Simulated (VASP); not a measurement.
# Sc3SnC (Pm-3m) in VASP: a series of runs

Runs on Sc3SnC. Level: PBEsol. Tasks: relaxation of cell and atoms.

All numbers are computed with VASP 6.6.1; they aren't measurements. Logs are shortened: lines on timing, memory, paths and dates and some standing lists are left out, and cuts for length are marked.

**1. The cell of the first run**

The structure is cubic, space group Pm-3m (No. 221). Conventional cell: a = 4.530 Å, b = 4.530 Å, c = 4.530 Å, α = 90.00°, β = 90.00°, γ = 90.00°. Sc (site symmetry 4/mmm) has 2 C at 2.27 Å within 3.0 Å. Sn (site symmetry m-3m) has 12 Sc at 3.20 Å and 8 C at 3.92 Å within 4.2 Å. C (site symmetry m-3m) has 6 Sc at 2.27 Å within 3.0 Å.

**2. Relaxation of cell and atoms, PBEsol**

Contents of INCAR:

```
SYSTEM = Sc3SnC
PREC     = Accurate       ! precision mode
ENCUT    = 600            ! plane-wave cutoff, eV
EDIFF    = 1E-6           ! SCF threshold, eV
ISMEAR   = 1              ! smearing method
SIGMA    = 0.1            ! smearing width, eV
LREAL    = .False.        ! projectors in reciprocal space
LASPH    = .True.         ! aspherical terms in the spheres
NELM     = 80             ! most SCF steps
ALGO     = Normal         ! electronic algorithm
ISIF     = 3              ! what is computed and relaxed
LWAVE    = .False.        ! write WAVECAR
LCHARG   = .False.        ! write CHGCAR
GGA      = PS             ! functional
IBRION   = 2              ! ionic algorithm
NSW      = 80             ! ionic steps
EDIFFG   = -0.01          ! ionic threshold
```

Contents of KPOINTS:

```
Automatic mesh
0
Gamma
  5 5 5
  0 0 0
```

Contents of POSCAR:

```
Sc3SnC
1.0
    4.5302774300      0.0000000000      0.0000000000
    0.0000000000      4.5302774300      0.0000000000
    0.0000000000      0.0000000000      4.5302774300
Sc Sn C
3 1 1
Direct
    0.0000000000      0.5000000000      0.5000000000
    0.5000000000      0.5000000000      0.0000000000
    0.5000000000      0.0000000000      0.5000000000
    0.0000000000      0.0000000000      0.0000000000
    0.5000000000      0.5000000000      0.5000000000
```

Potentials or basis: VASP PAW PBE potentials, release 64 (Sc_sv, Sn_d, C).

Run with:

```
$ cat potpaw_PBE.64/Sc_sv/POTCAR potpaw_PBE.64/Sn_d/POTCAR potpaw_PBE.64/C/POTCAR > POTCAR
$ mpirun -np 1 vasp_std > vasp.out
```

OUTCAR:

```text
SYSTEM = Sc3SnC
   PREC = Accurate
   ENCUT = 600
   EDIFF = 1E-6
   ISMEAR = 1
   LREAL = .False.
   LASPH = .True.
   NELM = 80
   ISIF = 3
   GGA = PS
   IBRION = 2
   NSW = 80
   EDIFFG = -0.01

 ion  position               nearest neighbor table
   1  0.000  0.500  0.500-   5 2.27   5 2.27   4 3.20   2 3.20   2 3.20   4 3.20   3 3.20   4 3.20
                             4 3.20   2 3.20   3 3.20   3 3.20   2 3.20   3 3.20
   2  0.500  0.500  0.000-   5 2.27   5 2.27   4 3.20   1 3.20   1 3.20   3 3.20   3 3.20   3 3.20
                             4 3.20   3 3.20   1 3.20   4 3.20   1 3.20   4 3.20
   3  0.500  0.000  0.500-   5 2.27   5 2.27   4 3.20   1 3.20   2 3.20   4 3.20   1 3.20   2 3.20
                             2 3.20   2 3.20   1 3.20   4 3.20   4 3.20   1 3.20
   4  0.000  0.000  0.000-   1 3.20   2 3.20   3 3.20   1 3.20   3 3.20   1 3.20   2 3.20   1 3.20
                             2 3.20   3 3.20   3 3.20   2 3.20
   5  0.500  0.500  0.500-   1 2.27   2 2.27   3 2.27   2 2.27   3 2.27   1 2.27

  LATTYP: Found a simple cubic cell.
 ALAT       =     4.5302774300

  Lattice vectors:

 A1 = (   4.5302774300,   0.0000000000,   0.0000000000)
 A2 = (   0.0000000000,   4.5302774300,   0.0000000000)
 A3 = (   0.0000000000,   0.0000000000,   4.5302774300)

Analysis of symmetry for initial positions (statically):
=====================================================================
 Subroutine PRICEL returns:
 Original cell was already a primitive cell.

 Routine SETGRP: Setting up the symmetry group for a
 simple cubic supercell.

 Subroutine GETGRP returns: Found 48 space group operations
 (whereof 48 operations were pure point group operations)
 out of a pool of 48 trial point group operations.

The static configuration has the point symmetry O_h .

Analysis of symmetry for dynamics (positions and initial velocities):
=====================================================================
 Subroutine PRICEL returns:
 Original cell was already a primitive cell.

 Routine SETGRP: Setting up the symmetry group for a
 simple cubic supercell.

 Subroutine GETGRP returns: Found 48 space group operations
 (whereof 48 operations were pure point group operations)
 out of a pool of 48 trial point group operations.

The dynamic configuration has the point symmetry O_h .

 Subroutine INISYM returns: Found 48 space group operations
 (whereof 48 operations are pure point group operations),
 and found     1 'primitive' translations

----------------------------------------------------------------------------------------

                                     Primitive cell

  volume of cell :      92.9768

  direct lattice vectors                    reciprocal lattice vectors
     4.530277430  0.000000000  0.000000000     0.220737033  0.000000000  0.000000000
     0.000000000  4.530277430  0.000000000     0.000000000  0.220737033  0.000000000
     0.000000000  0.000000000  4.530277430     0.000000000  0.000000000  0.220737033

  length of vectors
     4.530277430  4.530277430  4.530277430     0.220737033  0.220737033  0.220737033

  position of ions in fractional coordinates (direct lattice)
     0.000000000  0.500000000  0.500000000
     0.500000000  0.500000000  0.000000000
     0.500000000  0.000000000  0.500000000
     0.000000000  0.000000000  0.000000000
     0.500000000  0.500000000  0.500000000

  ion indices of the primitive-cell ions
   primitive index   ion index
                 1           1
                 2           2
                 3           3
                 4           4
                 5           5

----------------------------------------------------------------------------------------

 KPOINTS: Automatic mesh

Automatic generation of k-mesh.
 Grid dimensions read from file:
 generate k-points for:    5    5    5

 Generating k-lattice:

  Cartesian coordinates                     Fractional coordinates (reciprocal lattice)
     0.044147407  0.000000000  0.000000000     0.200000000  0.000000000  0.000000000
[... 38 lines left out ...]
   ISPIN  =      1    spin polarized calculation?
   LNONCOLLINEAR =      F non collinear calculations
   LSORBIT =      F    spin-orbit coupling
   LASPH  =      T    aspherical Exc in radial PAW
   ENCUT  =  600.0 eV  44.10 Ry    6.64 a.u.   9.05  9.05  9.05*2*pi/ulx,y,z
   NELM   =     80;   NELMIN=  2; NELMDL= -5     # of ELM steps
   EDIFF  = 0.1E-05   stopping-criterion for ELM
   LREAL  =      F    real-space projection
   EDIFFG = -.1E-01   stopping-criterion for IOM
   NSW    =     80    number of steps for IOM
   IBRION =      2    ionic relax: 0-MD 1-quasi-New 2-CG
   NFREE  =      1    steps in history (QN), initial steepest desc. (CG)
   ISIF   =      3    stress and relaxation
   ISYM   =      2    0-nonsym 1-usesym 2-fastsym
   POTIM  = 0.5000    time-step for ionic-motion
   TEBEG  =    0.0;   TEEND  =   0.0 temperature during run
   PSTRESS=    0.0 pullay stress
   NELECT =      51.0000    total number of electrons
   NUPDOWN=      -1.0000    fix difference up-down
   EMIN   =  10.00;   EMAX   =-10.00  energy-range for DOS
   EFERMI =   0.00;   METHOD = LEGACY
   ISMEAR =     1;   SIGMA  =   0.10  broadening in eV -4-tet -1-fermi 0-gaus
   EFERMI_NEDOS =   21; number of points for ismear=-14 and -15
   IALGO  =     38    algorithm
   IMIX   =      4    mixing-type and parameters
     AMIX     =   0.40;   BMIX     =  1.00
     AMIX_MAG =   1.60;   BMIX_MAG =  1.00
  volume/ion in A,a.u.               =      18.60       125.49
  Fermi-wavevector in a.u.,A,eV,Ry     =   1.340109  2.532439 24.434592  1.795892
  Thomas-Fermi vector in A             =   2.468448
   LORBIT       =      0    0 simple, 1 ext, 2 COOP (PROOUT), +10 PAW based schemes
   GGA     = PS    functional components
   LHFCALC =     F    Hartree Fock is set to
   AEXX    =    0.0000 exact exchange contribution
   IVDW    =     0    specifies the selected vdW correction
   LEPSILON=     F    determine dielectric tensor
   LRPA    =     F    only Hartree local field effects (RPA)
 conjugate gradient relaxation of ions
 non-spin polarized calculation
 Methfessel and Paxton  Order N= 1 SIGMA  =   0.10
  energy-cutoff  :      600.00
  volume of cell :       92.98
 maximum number of plane-waves:      3116
   NGX = 19   NGY = 19   NGZ = 19

--------------------------------------- Ionic step        1  -------------------------------------------

 number of electron      51.0000028 magnetization

 Free energy of the ion-electron system (eV)
  ---------------------------------------------------
  ext. energy  EPLUGINS =         0.00000000
  ---------------------------------------------------
  free energy    TOTEN  =       -37.95318288 eV

  energy without entropy =      -37.95660064  energy(sigma->0) =      -37.95432213

------------------------ aborting loop because EDIFF is reached ----------------------------------------

  FORCE on cell =-STRESS in cart. coord.  units (eV):
  Direction    XX          YY          ZZ          XY          YZ          ZX
  --------------------------------------------------------------------------------------
  -------------------------------------------------------------------------------------
  Total       -1.8130078     -1.8130078     -1.8130078      0.0000000      0.0000000     -0.0000000
  in kB      -31.2417869    -31.2417869    -31.2417869      0.0000000      0.0000000     -0.0000000
  external PRESSURE =     -31.2417869 kB  Pullay stress =       0.0000000 kB
[... 63 lines left out ...]
  energy  without entropy=      -37.9683697019  energy(sigma->0) =      -37.96641063

--------------------------------------- Ionic step        3  -------------------------------------------

 number of electron      51.0000002 magnetization

 Free energy of the ion-electron system (eV)
  ---------------------------------------------------
  ext. energy  EPLUGINS =         0.00000000
  ---------------------------------------------------
  free energy    TOTEN  =       -37.98114456 eV

  energy without entropy =      -37.98432252  energy(sigma->0) =      -37.98220388

 E-fermi :   6.5060     XC(G=0): -11.0550

 val. band max:        6.4571084237   @ k =   0.2000   0.2000   0.2000
 cond. band min:       6.6183791284   @ k =   0.4000   0.2000   0.0000
 fundamental gap:      0.1612707048
 Fermi energy:         6.5059768434

 k-point     1 :       0.0000    0.0000    0.0000
  band No.  band energies     occupation
      1     -42.7211      2.00000
      2     -42.6266      2.00000
      3     -42.6266      2.00000
      4     -21.6452      2.00000
      5     -21.6452      2.00000
      6     -21.6452      2.00000
[... 351 lines left out ...]
  FREE ENERGIE OF THE ION-ELECTRON SYSTEM (eV)
  ---------------------------------------------------
  free  energy   TOTEN  =       -37.9811445598 eV

  energy  without entropy=      -37.9843225232  energy(sigma->0) =      -37.98220388

 reached required accuracy - stopping structural energy minimisation
```

It took 71 s on 1 thread of AMD EPYC 9R14 (Zen 4), shared host; peak memory 0.2 GiB.

Results:

```yaml
Free_energy: -37.9811 eV
Relaxed_volume: 18.04 Å³/atom
Relaxed_cell: a = 4.485 Å, b = 4.485 Å, c = 4.485 Å, α = 90.00°, β = 90.00°, γ = 90.00°
Space_group_after_relaxing_to_0.1_Å: Pm-3m (No. 221)
Energy_gained_by_relaxing: 5.6 meV/atom
Ionic_steps: 3
Pressure_after_relaxing: 0.0 GPa
Band_gap_on_the_k_mesh: zero (an odd number of electrons rules out a gap without spin polarisation)
```

The path:
```tsv
step	energy change (eV)	largest force (eV/Å)	pressure (GPa)	volume (Å³)
1	0.0000	0.0000	-3.12	92.98
2	-0.0122	0.0000	2.57	88.18
3	-0.0280	0.0000	0.00	90.19
```

Final structure:
```
CELL_PARAMETERS angstrom
4.48454 0.00000 0.00000
0.00000 4.48454 0.00000
0.00000 0.00000 4.48454
ATOMIC_POSITIONS crystal
Sc 0.00000 0.50000 0.50000
Sc 0.50000 0.50000 0.00000
Sc 0.50000 0.00000 0.50000
Sn 0.00000 0.00000 0.00000
C 0.50000 0.50000 0.50000
```

Levels at points of the mesh, in eV from the Fermi level:
```csv
k point,band 23,band 24,band 25,band 26,band 27,band 28,band 29,band 30
"(0.00, 0.00, 0.00)",-1.19,-1.19,-0.61,-0.61,-0.61,0.97,0.97,0.97
```

Caveat: the PAW data sets were made with another functional, which shifts forces and pressure a little; spin-orbit coupling is left out, which moves the levels of the heavy elements.

**3. Relaxation of cell and atoms, PBEsol, target pressure 2 GPa, at which the enthalpy is minimised**

Contents of INCAR:

```
PREC     = Accurate       # precision mode
ENCUT    = 600            # plane-wave cutoff, eV
EDIFF    = 1E-6           # SCF threshold, eV
ISMEAR   = 1              # smearing method
SIGMA    = 0.1            # smearing width, eV
LREAL    = False          # projectors in reciprocal space
LASPH    = True           # aspherical terms in the spheres
NELM     = 100            # most SCF steps
ALGO     = Normal         # electronic algorithm
ISIF     = 3              # what is computed and relaxed
LWAVE    = False          # write WAVECAR
LCHARG   = False          # write CHGCAR
GGA      = PS             # functional
IBRION   = 2              # ionic algorithm
NSW      = 80             # ionic steps
EDIFFG   = -0.01          # ionic threshold
PSTRESS  = 20.0
```

Contents of KPOINTS:

```
Automatic mesh
0
Gamma
  5 5 5
```

POSCAR is that of step 2.

Potentials or basis: VASP PAW PBE potentials, release 64 (Sc_sv, Sn_d, C).

Run with:

```
$ cat potpaw_PBE.64/Sc_sv/POTCAR potpaw_PBE.64/Sn_d/POTCAR potpaw_PBE.64/C/POTCAR > POTCAR
$ mpirun -np 1 vasp_std > vasp.out
```

Run time: 74 s. Hardware: 1 thread of AMD EPYC 9R14 (Zen 4), shared host; peak memory 0.2 GiB.

Results (log left out):

```yaml
Free_energy: -37.9717 eV
Relaxed_volume: 17.72 Å³/atom
Relaxed_cell: a = 4.458 Å, b = 4.458 Å, c = 4.458 Å, α = 90.00°, β = 90.00°, γ = 90.00°
Space_group_after_relaxing_to_0.1_Å: Pm-3m (No. 221)
Energy_change_on_relaxing_the_run_minimises_the_enthalpy: -3.7 meV/atom
Ionic_steps: 3
Pressure_after_relaxing: 2.0 GPa
Band_gap_on_the_k_mesh: zero (an odd number of electrons rules out a gap without spin polarisation)
```

The path:
| step | energy change (eV) | largest force (eV/Å) | pressure (GPa) | volume (Å³) |
| --- | --- | --- | --- | --- |
| 1 | 0.0000 | 0.0000 | -3.12 | 92.98 |
| 2 | 0.0751 | 0.0000 | 6.95 | 85.20 |
| 3 | -0.0185 | 0.0000 | 1.97 | 88.62 |

Final structure:
```cif
data_structure
_symmetry_space_group_name_H-M 'P 1'
_symmetry_Int_Tables_number 1
_cell_length_a 4.4584
_cell_length_b 4.4584
_cell_length_c 4.4584
_cell_angle_alpha 90.000
_cell_angle_beta 90.000
_cell_angle_gamma 90.000
_cell_volume 88.62
loop_
_atom_site_label
_atom_site_type_symbol
_atom_site_fract_x
_atom_site_fract_y
_atom_site_fract_z
_atom_site_occupancy
Sc1 Sc 0.00000 0.50000 0.50000 1
Sc2 Sc 0.50000 0.50000 0.00000 1
Sc3 Sc 0.50000 0.00000 0.50000 1
Sn1 Sn 0.00000 0.00000 0.00000 1
C1 C 0.50000 0.50000 0.50000 1
```

Levels at points of the mesh, in eV from the Fermi level:
```
           k point  band 23  band 24  band 25  band 26  band 27  band 28  band 29  band 30
(0.00, 0.00, 0.00)    -1.21    -1.21    -0.62    -0.62    -0.62     1.01     1.01     1.01
```

Caveat: the cell is relaxed towards a set pressure, so the run minimises the enthalpy, not the energy; the PAW data sets were made with another functional, which shifts forces and pressure a little; spin-orbit coupling is left out, which moves the levels of the heavy elements.

**4. Relaxation of cell and atoms, PBEsol, target pressure 5 GPa, at which the enthalpy is minimised**

Contents of INCAR:

```
ALGO     = Normal         # electronic algorithm
EDIFF    = 1E-6           # SCF threshold, eV
EDIFFG   = -0.01          # ionic threshold
ENCUT    = 600            # plane-wave cutoff, eV
GGA      = PS             # functional
IBRION   = 2              # ionic algorithm
ISIF     = 3              # what is computed and relaxed
ISMEAR   = 1              # smearing method
LASPH    = T              # aspherical terms in the spheres
LCHARG   = F              # write CHGCAR
LREAL    = F              # projectors in reciprocal space
LWAVE    = F              # write WAVECAR
NELM     = 100            # most SCF steps
NSW      = 80             # ionic steps
PREC     = Accurate       # precision mode
PSTRESS  = 50.0         
SIGMA    = 0.1            # smearing width, eV
```

Contents of KPOINTS:

```
k-points
0
Gamma
  5 5 5
```

POSCAR is that of step 3.

Run with:

```
$ cat potpaw_PBE.64/Sc_sv/POTCAR potpaw_PBE.64/Sn_d/POTCAR potpaw_PBE.64/C/POTCAR > POTCAR
$ mpirun -np 1 vasp_std > vasp.out
```

Wall time 1.7 min (1 thread of AMD EPYC 9R14 (Zen 4), shared host); peak memory 0.2 GiB.

Results (log left out):

```yaml
Free_energy: -37.9267 eV
Relaxed_volume: 17.30 Å³/atom
Relaxed_cell: a = 4.423 Å, b = 4.423 Å, c = 4.423 Å, α = 90.00°, β = 90.00°, γ = 90.00°
Space_group_after_relaxing_to_0.1_Å: Pm-3m (No. 221)
Energy_change_on_relaxing_the_run_minimises_the_enthalpy: +5.3 meV/atom
Ionic_steps: 5
Pressure_after_relaxing: 4.9 GPa
Band_gap_on_the_k_mesh: zero (an odd number of electrons rules out a gap without spin polarisation)
```

Step by step:
```tsv
step	energy change (eV)	largest force (eV/Å)	pressure (GPa)	volume (Å³)
1	0.0000	0.0000	-3.12	92.98
2	0.3657	0.0000	14.82	80.86
3	0.0261	0.0000	4.90	86.53
4	0.0300	0.0000	5.09	86.40
5	0.0265	0.0000	4.92	86.52
```

Final structure:
```yaml
crystal:
  lattice:
    - [4.42282, 0.00000, 0.00000]
    - [0.00000, 4.42282, 0.00000]
    - [0.00000, 0.00000, 4.42282]
  atoms:
    - { symbol: Sc, position: [0.00000, 0.50000, 0.50000] }
    - { symbol: Sc, position: [0.50000, 0.50000, 0.00000] }
    - { symbol: Sc, position: [0.50000, 0.00000, 0.50000] }
    - { symbol: Sn, position: [0.00000, 0.00000, 0.00000] }
    - { symbol: C, position: [0.50000, 0.50000, 0.50000] }
```

Levels at points of the mesh, in eV from the Fermi level:
```
           k point  band 22  band 23  band 24  band 25  band 26  band 27  band 28  band 29  band 30
(0.00, 0.00, 0.00)    -1.82    -1.23    -1.23    -0.64    -0.64    -0.64     1.06     1.06     1.06
```

Caveat: the cell is relaxed towards a set pressure, so the run minimises the enthalpy, not the energy; the PAW data sets were made with another functional, which shifts forces and pressure a little; spin-orbit coupling is left out, which moves the levels of the heavy elements.

**5. Relaxation of cell and atoms, PBEsol, target pressure 10 GPa, at which the enthalpy is minimised**

Contents of INCAR:

```
SYSTEM = Sc3SnC
PREC = Accurate
ENCUT = 600
EDIFF = 1E-6
ISMEAR = 1
SIGMA = 0.1
LREAL = .False.
LASPH = .True.
NELM = 100
ALGO = Normal
ISIF = 3
LWAVE = .False.
LCHARG = .False.
GGA = PS
IBRION = 2
NSW = 80
EDIFFG = -0.01
PSTRESS = 100.0
```

Contents of KPOINTS:

```
regular mesh
0
Gamma
  5 5 5
  0 0 0
```

POSCAR is that of step 4.

Run with:

```
$ cat potpaw_PBE.64/Sc_sv/POTCAR potpaw_PBE.64/Sn_d/POTCAR potpaw_PBE.64/C/POTCAR > POTCAR
$ mpirun -np 1 vasp_std > vasp.out
```

Run time: 88 s. Hardware: 1 thread of AMD EPYC 9R14 (Zen 4), shared host; peak memory 0.2 GiB.

It converged, with:

* Free energy: -37.7838 eV
* Relaxed volume: 16.68 Å³/atom
* Relaxed cell: a = 4.369 Å, b = 4.369 Å, c = 4.369 Å, α = 90.00°, β = 90.00°, γ = 90.00°
* Space group after relaxing (to 0.1 Å): Pm-3m (No. 221)
* Energy change on relaxing (the run minimises the enthalpy): +33.9 meV/atom
* Ionic steps: 4
* Pressure after relaxing: 10.0 GPa
* Band gap on the k mesh: zero (an odd number of electrons rules out a gap without spin polarisation)

The path:
```csv
step,energy change (eV),largest force (eV/Å),pressure (GPa),volume (Å³)
1,0.0000,0.0000,-3.12,92.98
2,1.3533,0.0000,32.14,73.95
3,0.1570,0.0000,9.60,83.61
4,0.1693,0.0000,9.96,83.41
```

Final structure:
```cif
data_structure
_symmetry_space_group_name_H-M 'P 1'
_symmetry_Int_Tables_number 1
_cell_length_a 4.3692
_cell_length_b 4.3692
_cell_length_c 4.3692
_cell_angle_alpha 90.000
_cell_angle_beta 90.000
_cell_angle_gamma 90.000
_cell_volume 83.41
loop_
_atom_site_label
_atom_site_type_symbol
_atom_site_fract_x
_atom_site_fract_y
_atom_site_fract_z
_atom_site_occupancy
Sc1 Sc 0.00000 0.50000 0.50000 1
Sc2 Sc 0.50000 0.50000 0.00000 1
Sc3 Sc 0.50000 0.00000 0.50000 1
Sn1 Sn 0.00000 0.00000 0.00000 1
C1 C 0.50000 0.50000 0.50000 1
```

Levels at points of the mesh, in eV from the Fermi level:
| k point | band 23 | band 24 | band 25 | band 26 | band 27 | band 28 | band 29 | band 30 |
| --- | --- | --- | --- | --- | --- | --- | --- | --- |
| (0.00, 0.00, 0.00) | -1.26 | -1.26 | -0.67 | -0.67 | -0.67 | 1.15 | 1.15 | 1.15 |

Caveat: the cell is relaxed towards a set pressure, so the run minimises the enthalpy, not the energy; the PAW data sets were made with another functional, which shifts forces and pressure a little; spin-orbit coupling is left out, which moves the levels of the heavy elements.

**6. Summary**

```csv
cell,gap on the mesh (eV),pressure (GPa)
relaxed,none,0.0
relaxed to 2 GPa,none,2.0
relaxed to 5 GPa,none,4.9
relaxed to 10 GPa,none,10.0
```

Alike in all rows: task relaxation of cell and atoms; level PBEsol; potentials or basis VASP PAW PBE potentials, release 64 (Sc_sv, Sn_d, C); no spin polarisation; k mesh 5 × 5 × 5; cutoff (eV) 600; smearing methfessel-paxton 0.1 eV.

Caveats: the PAW data sets were made with another functional, which shifts forces and pressure a little; spin-orbit coupling is left out, which moves the levels of the heavy elements; the cell is relaxed towards a set pressure, so the run minimises the enthalpy, not the energy (at least some runs).

Total energies depend on the potentials used, so only differences within one code and one set of settings carry meaning.
